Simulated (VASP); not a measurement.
## VASP on CrO2: levels and jobs varied

Aim: see what CrO2 gives as the level of theory, the job and the settings change. The steps: reference run, relaxing cell and atoms (TPSS, through ASE), volume scan with PBE + D3 + U, fit for PBE + D3 + U and total and projected DOS (B3LYP + D3, cell strained). Left out of this account: 1 further run (vcrelax: it stopped with no message). The start is a cell from a database of measured crystal structures.

Calculated with VASP 6.6.1; PBE, spin-polarised from a ferromagnetic start; plane waves and PAW (Cr_pv, O), in the first sound run; inputs show where later runs differ.

This is a report of a sequence of runs, with most program output left out.

## Step 1: The starting structure

The structure is tetragonal, space group P4_2/mnm (No. 136). Conventional cell: a = 4.421 Å, b = 4.421 Å, c = 2.917 Å, α = 90.00°, β = 90.00°, γ = 90.00°. Cr has 6 O at 1.88 to 1.92 Å nearest. O has 3 Cr at 1.88 to 1.92 Å nearest. Farther neighbours and most contacts between anions are not listed.

Coordinates:

```
Cr O
1.0
     4.42100    0.00000    0.00000
     0.00000    4.42100    0.00000
     0.00000    0.00000    2.91700
Cr O
2 4
Direct
  0.50000 0.50000 0.50000
  0.00000 0.00000 0.00000
  0.80100 0.19900 0.50000
  0.69900 0.69900 0.00000
  0.19900 0.80100 0.50000
  0.30100 0.30100 0.00000
```

## Step 2: Reference run

A single point gives energy, forces and stress at these settings. PBE, the usual starting point, adds the gradient of the density.

Input file INCAR:

```
SYSTEM = CrO2
PREC = Accurate
ENCUT = 520
EDIFF = 1E-06
NELM = 100
ISMEAR = -1
SIGMA = 0.05
LREAL = .FALSE.
ALGO = Normal
GGA = PE
NBANDS = 33
ISPIN = 2
MAGMOM = 3 3 0 0 0 0
LMAXMIX = 4
LORBIT = 11
LWAVE = .FALSE.
LCHARG = .FALSE.
KPAR = 2
ISIF = 2
```

Input file POSCAR:

```
CrO2
1.0
    4.4210000000      0.0000000000      0.0000000000
    0.0000000000      4.4210000000      0.0000000000
    0.0000000000      0.0000000000      2.9170000000
Cr O
2 4
Direct
    0.5000000000      0.5000000000      0.5000000000
    0.0000000000      0.0000000000      0.0000000000
    0.8010000000      0.1990000000      0.5000000000
    0.6990000000      0.6990000000      0.0000000000
    0.1990000000      0.8010000000      0.5000000000
    0.3010000000      0.3010000000      0.0000000000
```

Input file KPOINTS:

```
Automatic mesh
0
Gamma
6 6 9
0 0 0
```

The projector-augmented-wave data sets are Cr_pv and O (PBE family, release 64).

The run is started by

```
$ mpirun -np 2 vasp_std
```

Wall time 2.4 min (2 MPI ranks of AMD EPYC 7R43, shared host); peak memory 0.5 GiB; 4.8 min of CPU time.

The magnetic state follows from one typed start and may not be the lowest. LASPH is off, so gradient terms of the non-spherical density inside the spheres are left out; for open d or f shells this can shift gaps and moments. At this level the cell is under a pressure of 3.0 GPa, so at these settings it is away from equilibrium. Oxides and halides of Cr are often magnetic insulators, and a metal at this level, without U or exact exchange, may be an artefact.

This step gave:

* SCF cycles: 17
* electrons: 48
* bands: 33
* irreducible k-points: 50
* symmetry operations: 16
* free energy (TOTEN): -50.2459 eV
* energy at zero smearing: -50.2400 eV
* Fermi energy: 5.706 eV
* pressure: 2.974 GPa
* moment of the cell, from the last line of the log: 4 μB
* metallic: yes

Spin moment in the PAW sphere by atom:

```csv
atom,spin moment in the PAW sphere (μB)
Cr1,2.10
Cr2,2.10
O3,-0.08
O4,-0.08
O5,-0.08
O6,-0.08
```

Force by atom:

```csv
atom,x (eV/Å),y (eV/Å),z (eV/Å),size
Cr1,0.000,0.000,0.000,0.000
Cr2,0.000,0.000,0.000,0.000
O3,0.191,-0.191,0.000,0.270
O4,-0.191,-0.191,0.000,0.270
O5,-0.191,0.191,0.000,0.270
O6,0.191,0.191,0.000,0.270
```

The pressure is 2.97 GPa and the largest force 0.270 eV/Å, so the cell is not at a minimum at these settings.

## Step 3: Relaxing cell and atoms (TPSS, through ASE)

This step: TPSS, spin-polarised from a ferromagnetic start; plane waves and PAW (Cr_pv, O) (VASP 6.6.1).

The start need not lie at this functional's minimum. ISIF = 3 frees volume, shape and positions, and EDIFFG sets the threshold on forces and stress at which the search stops. TPSS is an older meta-GGA.

Input file run.py:

```python
import numpy as np
from ase.calculators.vasp import Vasp
from ase.io import read

atoms = read('CrO2.cif')

calc = Vasp(
    xc='tpss',
    pp='PBE',
    prec='Accurate',
    encut=520,
    ediff=1e-06,
    nelm=100,
    ismear=0,
    sigma=0.01,
    lreal=False,
    algo='Normal',
    lasph=True,
    nbands=33,
    ispin=2,
    lmaxmix=4,
    lorbit=11,
    lwave=False,
    lcharg=False,
    kpar=2,
    ibrion=2,
    nsw=60,
    isif=3,
    ediffg=-0.01,
    pp_version='64',
    setups={'Cr': '_pv', 'O': ''},
    kpts=(5, 5, 8),
    gamma=True,
    txt='vasp.out',
    magmom=[3.0, 3.0, 0.0, 0.0, 0.0, 0.0],
)
atoms.calc = calc

print("energy (eV):", round(atoms.get_potential_energy(), 6))
print("Fermi level (eV):", round(calc.get_fermi_level(), 4))
print("forces (eV/A):")
print(np.round(atoms.get_forces(), 4))
print("stress (GPa, Voigt, tension positive):", np.round(atoms.get_stress() * 160.21766, 3))
print("magnetic moment (muB):", round(atoms.get_magnetic_moment(), 3))
print("cell (A, degrees):", np.round(atoms.cell.cellpar(), 4))
print("volume (A^3):", round(atoms.get_volume(), 4))
print("positions:")
print(np.round(atoms.get_scaled_positions(), 5))
```

Input file CrO2.cif:

```cif
data_CrO2
_cell_length_a 4.42100000
_cell_length_b 4.42100000
_cell_length_c 2.91700000
_cell_angle_alpha 90.00000000
_cell_angle_beta 90.00000000
_cell_angle_gamma 90.00000000
_space_group_name_H-M_alt 'P4_2/mnm'
_space_group_name_Hall '-P 4n 2n'
_space_group_IT_number 136
loop_
_space_group_symop_operation_xyz
'x,y,z'
'-x,-y,-z'
'-y+1/2,x+1/2,z+1/2'
'y+1/2,-x+1/2,-z+1/2'
'-x,-y,z'
'x,y,-z'
'y+1/2,-x+1/2,z+1/2'
'-y+1/2,x+1/2,-z+1/2'
'x+1/2,-y+1/2,-z+1/2'
'-x+1/2,y+1/2,z+1/2'
'-y,-x,-z'
'y,x,z'
'-x+1/2,y+1/2,-z+1/2'
'x+1/2,-y+1/2,z+1/2'
'y,x,-z'
'-y,-x,z'
loop_
_atom_site_label
_atom_site_type_symbol
_atom_site_symmetry_multiplicity
_atom_site_Wyckoff_symbol
_atom_site_fract_x
_atom_site_fract_y
_atom_site_fract_z
_atom_site_occupancy
Cr1 Cr 2 a 0.5000000000 0.5000000000 0.5000000000 1
O1 O 4 f 0.8010000000 0.1990000000 0.5000000000 1
```

The run is started by

```
$ export ASE_VASP_COMMAND="mpirun -np 2 vasp_std"
$ python run.py
```

Wall time 24 min (2 MPI ranks); peak memory 0.51 GiB.

The k-mesh is coarse for a metal. The PAW data sets were made with PBE, which is usual practice but a small mismatch for other functionals. The run keeps the 16 symmetry operations of its start, so it cannot find a distortion of lower symmetry.

The steps of the relaxation:

```csv
step,energy less that of the first step (eV),largest force (eV/Å),pressure (GPa),volume (Å³)
1,0.0000,0.2303,1.50,57.01
2,-0.0059,0.0367,-1.52,57.75
3,-0.0066,0.0787,-0.78,57.57
4,-0.0074,0.0294,0.44,57.33
5,-0.0076,0.0027,0.04,57.41
6,-0.0076,0.0008,0.01,57.41
7,-0.0077,0.0041,-0.07,57.41
```

```csv
"conventional cell, symmetrised",before,after,change
a (Å),4.421,4.427,+0.1 %
b (Å),4.421,4.427,+0.1 %
c (Å),2.917,2.929,+0.4 %
volume (Å³/atom),9.50,9.57,+0.7 %
```

The atoms that moved most (Å, as changes of fractional coordinates times the final cell):

```csv
atom,dx,dy,dz,length
O5,0.009,0.009,0.000,0.012
O3,0.009,-0.009,0.000,0.012
O4,-0.009,0.009,0.000,0.012
O6,-0.009,-0.009,0.000,0.012
```

The relaxed structure:

```cif
data_structure
_symmetry_space_group_name_H-M 'P 1'
_symmetry_Int_Tables_number 1
_cell_length_a 4.4272
_cell_length_b 4.4272
_cell_length_c 2.9291
_cell_angle_alpha 90.000
_cell_angle_beta 90.000
_cell_angle_gamma 90.000
_cell_volume 57.41
loop_
_atom_site_label
_atom_site_type_symbol
_atom_site_fract_x
_atom_site_fract_y
_atom_site_fract_z
_atom_site_occupancy
Cr1 Cr 0.50000 0.50000 0.50000 1
Cr2 Cr 0.00000 0.00000 0.00000 1
O3 O 0.80297 0.19703 0.50000 1
O4 O 0.19703 0.80297 0.50000 1
O5 O 0.30297 0.30297 0.00000 1
O6 O 0.69703 0.69703 0.00000 1
```

Numbers from this step:

```yaml
irreducible_k_points: 30
free_energy_toten: -74.2315 eV
fermi_energy: 5.494 eV
pressure: -0.07371 GPa
scf_cycles_over_all_ionic_steps: 60
```

It ends with a largest force of 0.004 eV/Å and a pressure of -0.07 GPa.

## Step 4: Volume scan with PBE + D3 + U

This step: PBE with D3, DFT+U (Cr d 8 eV), spin-polarised from a ferromagnetic start; plane waves and PAW (Cr_pv, O) (VASP 6.6.1).

An equation of state needs energies on both sides of the minimum, all on one mesh and cutoff. A dispersion term adds the long-range attraction that semilocal functionals lack. D3 makes the C6 coefficients depend on coordination; zero damping switches the term off at short range. A Hubbard U penalises fractional filling of the localised shell, which semilocal functionals favour.

INCAR, as its differences from that of step 2:

```diff
@@ -10,2 +10,3 @@
 GGA = PE
+IVDW = 11
 NBANDS = 33
@@ -13,2 +14,9 @@
 MAGMOM = 3 3 0 0 0 0
+LDAU = .TRUE.
+LDAUTYPE = 4
+LDAUL = 2 -1
+LDAUU = 8 0
+LDAUJ = 0.5 0
+LDAUPRINT = 1
+LASPH = .TRUE.
 LMAXMIX = 4
```

POSCAR, as its differences from that of step 2:

```diff
@@ -2,5 +2,5 @@
 1.0
-    4.4210000000      0.0000000000      0.0000000000
-    0.0000000000      4.4210000000      0.0000000000
-    0.0000000000      0.0000000000      2.9170000000
+    4.3307501866      0.0000000000      0.0000000000
+    0.0000000000      4.3307501866      0.0000000000
+    0.0000000000      0.0000000000      2.8574526791
 Cr O
```

Input file KPOINTS:

```
Automatic mesh
0
Gamma
5 5 8
0 0 0
```

The run is started by

```
$ mpirun -np 2 vasp_std
```

The job ended after 1.9 min (2 MPI ranks; peak memory 0.4 GiB).

The gap is read on the k-mesh alone, so it is an upper bound where the band edges lie off the mesh. Direct gaps are counted within one spin. The valence top and the conduction bottom belong to opposite spins. The scan keeps the cell's shape and the fractional positions fixed.

A gap read on the k-mesh alone can miss the band edges.

This step gave:

```yaml
scf_cycles: 21
free_energy_toten: -37.45 eV
fermi_energy: 6.383 eV
pressure: 30.12 GPa
metallic: no
valence_top_at_k: 0, 0, 0
conduction_bottom_at_k: 0, 0, 0.125
least_direct_gap_on_the_k_mesh_within_one_spin: 0.8569 eV
gap_on_the_k_mesh: 0.7764 eV
```

Spin moment in the PAW sphere by atom:

```csv
atom,spin moment in the PAW sphere (μB)
Cr1,2.04
Cr2,2.04
O3,-0.02
O4,-0.02
O5,-0.02
O6,-0.02
```

Force by atom:

```csv
atom,x (eV/Å),y (eV/Å),z (eV/Å),size
Cr1,0.000,0.000,0.000,0.000
Cr2,0.000,0.000,0.000,0.000
O3,-0.278,0.278,0.000,0.393
O4,0.278,0.278,0.000,0.393
O5,0.278,-0.278,0.000,0.393
O6,-0.278,-0.278,0.000,0.393
```

The pressure here is 30.12 GPa.

## Step 5: Volume scan with PBE + D3 + U (run 2)

INCAR is that of step 4.

POSCAR, as its differences from that of step 4:

```diff
@@ -2,5 +2,5 @@
 1.0
-    4.3307501866      0.0000000000      0.0000000000
-    0.0000000000      4.3307501866      0.0000000000
-    0.0000000000      0.0000000000      2.8574526791
+    4.3612494322      0.0000000000      0.0000000000
+    0.0000000000      4.3612494322      0.0000000000
+    0.0000000000      0.0000000000      2.8775762483
 Cr O
```

KPOINTS is that of step 4.

The run is started by

```
$ mpirun -np 2 vasp_std
```

Run time: 1.8 min. Hardware: 2 MPI ranks; peak memory 0.41 GiB.

Numbers from this step:

| Property | Result |
| --- | --- |
| free energy (TOTEN) | -37.65 eV |
| Fermi energy | 6.109 eV |
| pressure | 23.06 GPa |
| least direct gap on the k-mesh, within one spin | 0.8015 eV |
| gap on the k-mesh | 0.7203 eV |

Force by atom:

```csv
atom,x (eV/Å),y (eV/Å),z (eV/Å),size
Cr1,0.000,0.000,0.000,0.000
Cr2,0.000,0.000,0.000,0.000
O3,-0.234,0.234,0.000,0.331
O4,0.234,0.234,0.000,0.331
O5,0.234,-0.234,0.000,0.331
O6,-0.234,-0.234,0.000,0.331
```

The pressure falls from 30.12 to 23.06 GPa.

The run ends at a pressure of 23.06 GPa, with forces up to 0.33 eV/Å.

## Step 6: Volume scan with PBE + D3 + U (run 3)

INCAR is that of step 5.

POSCAR, as its differences from that of step 5:

```diff
@@ -2,5 +2,5 @@
 1.0
-    4.3612494322      0.0000000000      0.0000000000
-    0.0000000000      4.3612494322      0.0000000000
-    0.0000000000      0.0000000000      2.8775762483
+    4.3913279650      0.0000000000      0.0000000000
+    0.0000000000      4.3913279650      0.0000000000
+    0.0000000000      0.0000000000      2.8974222289
 Cr O
```

KPOINTS is that of step 5.

The run is started by

```
$ mpirun -np 2 vasp_std
```

Wall time 2.3 min (2 MPI ranks); peak memory 0.46 GiB; 4.6 min of CPU time.

The pressure falls from 23.06 to 16.68 GPa.

The run ends at a pressure of 16.68 GPa, with forces up to 0.27 eV/Å.

## Step 7: Volume scan with PBE + D3 + U (run 4)

INCAR is that of step 6.

POSCAR, as its differences from that of step 6:

```diff
@@ -2,5 +2,5 @@
 1.0
-    4.3913279650      0.0000000000      0.0000000000
-    0.0000000000      4.3913279650      0.0000000000
-    0.0000000000      0.0000000000      2.8974222289
+    4.4210000000      0.0000000000      0.0000000000
+    0.0000000000      4.4210000000      0.0000000000
+    0.0000000000      0.0000000000      2.9170000000
 Cr O
```

KPOINTS is that of step 6.

The run is started by

```
$ mpirun -np 2 vasp_std
```

Elapsed: 2.1 min, on 2 MPI ranks; peak memory 0.45 GiB.

The pressure falls from 16.68 to 10.89 GPa.

The run ends at a pressure of 10.89 GPa, with forces up to 0.22 eV/Å.

## Step 8: Volume scan with PBE + D3 + U (run 5)

INCAR is that of step 7.

POSCAR, as its differences from that of step 7:

```diff
@@ -2,5 +2,5 @@
 1.0
-    4.4210000000      0.0000000000      0.0000000000
-    0.0000000000      4.4210000000      0.0000000000
-    0.0000000000      0.0000000000      2.9170000000
+    4.4502789990      0.0000000000      0.0000000000
+    0.0000000000      4.4502789990      0.0000000000
+    0.0000000000      0.0000000000      2.9363184438
 Cr O
```

KPOINTS is that of step 7.

The run is started by

```
$ mpirun -np 2 vasp_std
```

It took 2.4 min on 2 MPI ranks; peak memory 0.44 GiB; 4.7 min of CPU time.

The pressure falls from 10.89 to 5.72 GPa.

The run ends at a pressure of 5.72 GPa, with forces up to 0.17 eV/Å.

## Step 9: Volume scan with PBE + D3 + U (run 6)

INCAR is that of step 8.

POSCAR, as its differences from that of step 8:

```diff
@@ -2,5 +2,5 @@
 1.0
-    4.4502789990      0.0000000000      0.0000000000
-    0.0000000000      4.4502789990      0.0000000000
-    0.0000000000      0.0000000000      2.9363184438
+    4.4791777243      0.0000000000      0.0000000000
+    0.0000000000      4.4791777243      0.0000000000
+    0.0000000000      0.0000000000      2.9553859809
 Cr O
```

KPOINTS is that of step 8.

The run is started by

```
$ mpirun -np 2 vasp_std
```

Run time: 2.1 min. Hardware: 2 MPI ranks; peak memory 0.44 GiB.

The pressure falls from 5.72 to 0.97 GPa.

The run ends at a pressure of 0.97 GPa, with forces up to 0.12 eV/Å.

## Step 10: Volume scan with PBE + D3 + U (run 7)

A prediction first. A parabola through the 6 pressures of evenly scaled cells so far, P = 10.90 -275.0 t +573 t² GPa with t = ln(V/V₁) and V₁ the volume at scale 1, gives -3.18 GPa at t = +0.0583.

INCAR is that of step 9.

POSCAR, as its differences from that of step 9:

```diff
@@ -2,5 +2,5 @@
 1.0
-    4.4791777243      0.0000000000      0.0000000000
-    0.0000000000      4.4791777243      0.0000000000
-    0.0000000000      0.0000000000      2.9553859809
+    4.5077082879      0.0000000000      0.0000000000
+    0.0000000000      4.5077082879      0.0000000000
+    0.0000000000      0.0000000000      2.9742106030
 Cr O
```

KPOINTS is that of step 9.

The run is started by

```
$ mpirun -np 2 vasp_std
```

Run time: 2.1 min. Hardware: 2 MPI ranks; peak memory 0.45 GiB.

The pressure falls from 0.97 to -3.29 GPa, so it vanishes between these two volumes. The parabola predicted -3.18 GPa, +0.10 GPa off.

## Step 11: Comparing the runs

Times are for 2 MPI ranks of AMD EPYC 7R43, shared host. The runs compared:

```csv
no.,volume scale,energy above the lowest point (meV/atom),pressure (GPa),gap on the k-mesh (eV),time,memory (GiB)
1,0.94,87,30.12,0.7764,1.9 min,0.4
2,0.96,55.1,23.06,0.7203,1.8 min,0.41
3,0.98,31.17,16.68,0.6625,2.3 min,0.46
4,1,14.47,10.89,0.6033,2.1 min,0.45
5,1.02,4.28,5.717,0.5436,2.4 min,0.44
6,1.04,0,0.9701,0.4811,2.1 min,0.44
7,1.06,1.06,-3.286,0.4168,2.1 min,0.45
```

## Step 12: Fit for PBE + D3 + U

This step: Birch-Murnaghan fit, PBE with D3, DFT+U (Cr d 8 eV); plane waves and PAW (VASP 6.6.1).

This step runs nothing: it gathers the runs above.

Numbers from this step:

```
pressure derivative of the bulk modulus : 4.168
r.m.s. error of the fit                 : 2.87e-6 eV/atom
minimum inside the sampled range        : yes
bulk modulus                            : 228.9 GPa
equilibrium volume of the fit           : 9.937 Å³/atom
```

Energy above the fitted minimum against volume:

```csv
volume (Å³/atom),energy above the fitted minimum (eV/atom)
8.932,0.0872
9.122,0.0553
9.312,0.0314
9.502,0.0147
9.692,0.00450
9.882,2.2e-4
10.072,0.00128
```

## Step 13: A semilocal run for the hybrid's start

This step: PBE, spin-polarised from a ferromagnetic start; plane waves and PAW (Cr_pv, O) (VASP 6.6.1).

A hybrid converges badly from random orbitals, so a cheap semilocal run writes a WAVECAR on the same mesh first.

Input file INCAR:

```
SYSTEM = CrO2
PREC = Accurate
ENCUT = 520
EDIFF = 1E-05
NELM = 100
ISMEAR = 0
SIGMA = 0.1
LREAL = .FALSE.
ALGO = Normal
GGA = PE
NBANDS = 33
ISPIN = 2
MAGMOM = 3 3 0 0 0 0
LMAXMIX = 4
LORBIT = 11
LWAVE = .TRUE.
LCHARG = .FALSE.
KPAR = 2
```

POSCAR, as its differences from that of step 10:

```diff
@@ -2,5 +2,5 @@
 1.0
-    4.5077082879      0.0000000000      0.0000000000
-    0.0000000000      4.5077082879      0.0000000000
-    0.0000000000      0.0000000000      2.9742106030
+    4.4141540000      0.0120450000     -0.0039020000
+    0.0120450000      4.4252690000      0.0267530000
+   -0.0025750000      0.0176520000      2.9188370000
 Cr O
```

Input file KPOINTS:

```
Automatic mesh
0
Gamma
3 3 5
0 0 0
```

The run is started by

```
$ mpirun -np 2 vasp_std
```

It took 72 s on 2 MPI ranks; peak memory 0.39 GiB.

Numbers from this step:

```yaml
scf_cycles: 17
irreducible_k_points: 23
symmetry_operations: 2
free_energy_toten: -50.2154 eV
energy_at_zero_smearing: -50.2094 eV
fermi_energy: 5.681 eV
pressure: 2.978 GPa
moment_of_the_cell_from_the_last_line_of_the_log: 3.999 μB
metallic: yes
```

Spin moment in the PAW sphere by atom:

```csv
atom,spin moment in the PAW sphere (μB)
Cr1,2.10
Cr2,2.11
O3,-0.08
O4,-0.08
O5,-0.08
O6,-0.08
```

Force by atom:

```csv
atom,x (eV/Å),y (eV/Å),z (eV/Å),size
Cr1,0.000,0.000,0.000,0.000
Cr2,0.000,0.000,0.000,0.000
O3,0.189,-0.196,-0.057,0.278
O4,-0.183,-0.190,-0.040,0.267
O5,-0.189,0.196,0.057,0.278
O6,0.183,0.190,0.040,0.267
```

The run ends at a pressure of 2.98 GPa, with forces up to 0.28 eV/Å.

## Step 14: Total and projected DOS (B3LYP + D3, cell strained)

This step: B3LYP with D3, spin-polarised from a ferromagnetic start; plane waves and PAW (Cr_pv, O) (VASP 6.6.1).

Here the states are counted by energy and projected on the atoms. B3LYP, with a fifth of exact exchange, was fitted to molecules.

Input file INCAR:

```
SYSTEM = CrO2
PREC = Accurate
ENCUT = 520
EDIFF = 1E-06
NELM = 100
ISMEAR = -5
SIGMA = 0.1
LREAL = .FALSE.
ALGO = Normal
LHFCALC = .TRUE.
AEXX = 0.2
GGA = B3
AGGAX = 0.72
AGGAC = 0.81
ALDAC = 0.19
IVDW = 11
LASPH = .TRUE.
NBANDS = 33
ISPIN = 2
MAGMOM = 3 3 0 0 0 0
LMAXMIX = 4
PRECFOCK = Fast
LORBIT = 11
LWAVE = .FALSE.
LCHARG = .FALSE.
KPAR = 2
NEDOS = 2001
```

POSCAR is that of step 13.

KPOINTS is that of step 13.

The run starts from files that an earlier step left in the folder.

The run is started by

```
$ mpirun -np 2 vasp_std
```

Run time: 10 min. Hardware: 2 MPI ranks.

The run was cut off at its time limit.

More ranks or a longer limit would be the way on.

## Step 15: Results

```yaml
pressure_pbe_6x6x9_mesh_ferromagnetic_start: 2.97 GPa (xx, yy, zz: 3.36, 3.36, 2.20)
moment_of_the_cell_pbe_6x6x9_mesh_ferromagnetic_start: 4 μB
largest_site_moment_pbe_6x6x9_mesh_ferromagnetic_start: 2.10 μB on Cr1
relaxed_volume_tpss_5x5x8_mesh_ferromagnetic_start: 9.568 Å³/atom
relaxed_conventional_cell_a_b_c_tpss_5x5x8_mesh_ferromagnetic_start: 4.427, 4.427, 2.929 Å
space_group_after_relaxing_within_0p02_a_held_by_the_run_tpss_5x5x8_mesh_ferromagnetic_start: P4_2/mnm (No. 136)
bulk_modulus_from_the_fit_pbe_d3_u: 229 GPa
volume_from_the_fit_pbe_d3_u: 9.94 Å³/atom
```

What this shows: Total energies from different functionals or data sets have different zeros and can't be compared. Not obtained: total and projected DOS (B3LYP + D3, cell strained), because the run hit its time limit. Relaxing cell and atoms (TPSS, through ASE): The cell grew by 0.7 % in volume. First to last step the energy falls by 0.008 eV; the largest move, 0.012 Å, is that of O5 and 3 other atoms alike. Volume scan with PBE + D3 + U: Of the spin moment in the PAW sphere by atom, the largest in size is 2.04 μB, on Cr1. Across the runs of step 11 the energy above the lowest point runs from 0 meV/atom (1.04) to 87 meV/atom (0.94). Fit for PBE + D3 + U: The energy above the fitted minimum runs from 2.2e-4 eV/atom (at 9.88 Å³/atom) to 0.0872 eV/atom (at 8.93 Å³/atom). A semilocal run for the hybrid's start: Of the spin moment in the PAW sphere by atom, the largest in size is 2.11 μB, on Cr2. Semilocal functionals usually underestimate gaps. The k-sampling is coarse for a metal, so the Fermi level, moments, pressures and the shape of the cell carry errors. A metal found without U or exact exchange in such a compound may be an artefact of the functional and of the small cell. Only the typed magnetic starts were tried, so the magnetic ground state may differ and with it the other results. No search among competing phases was made, and a listed structure need not be the one stable at ambient conditions. All values are for a static lattice at zero temperature.

[Lines on the potential files, build, host, timing and source positions are cut from VASP's logs without a mark.]

[Logs are printed without paths, hosts, clocks, repeated set-up lines and the standing remarks that a program may print on its own settings, such as how far it seeks lower states.]

[Hosts, paths, dates, database ids (printed as entryN), source tags and the programs' standing remarks are cut or masked in the printed files.]

[A measured line is paired with the nearest computed mode of its activity, which favours agreement.]

[In band tables of VASP the shares of atoms and orbitals are scaled to a sum of 1 inside the atoms' spheres.]
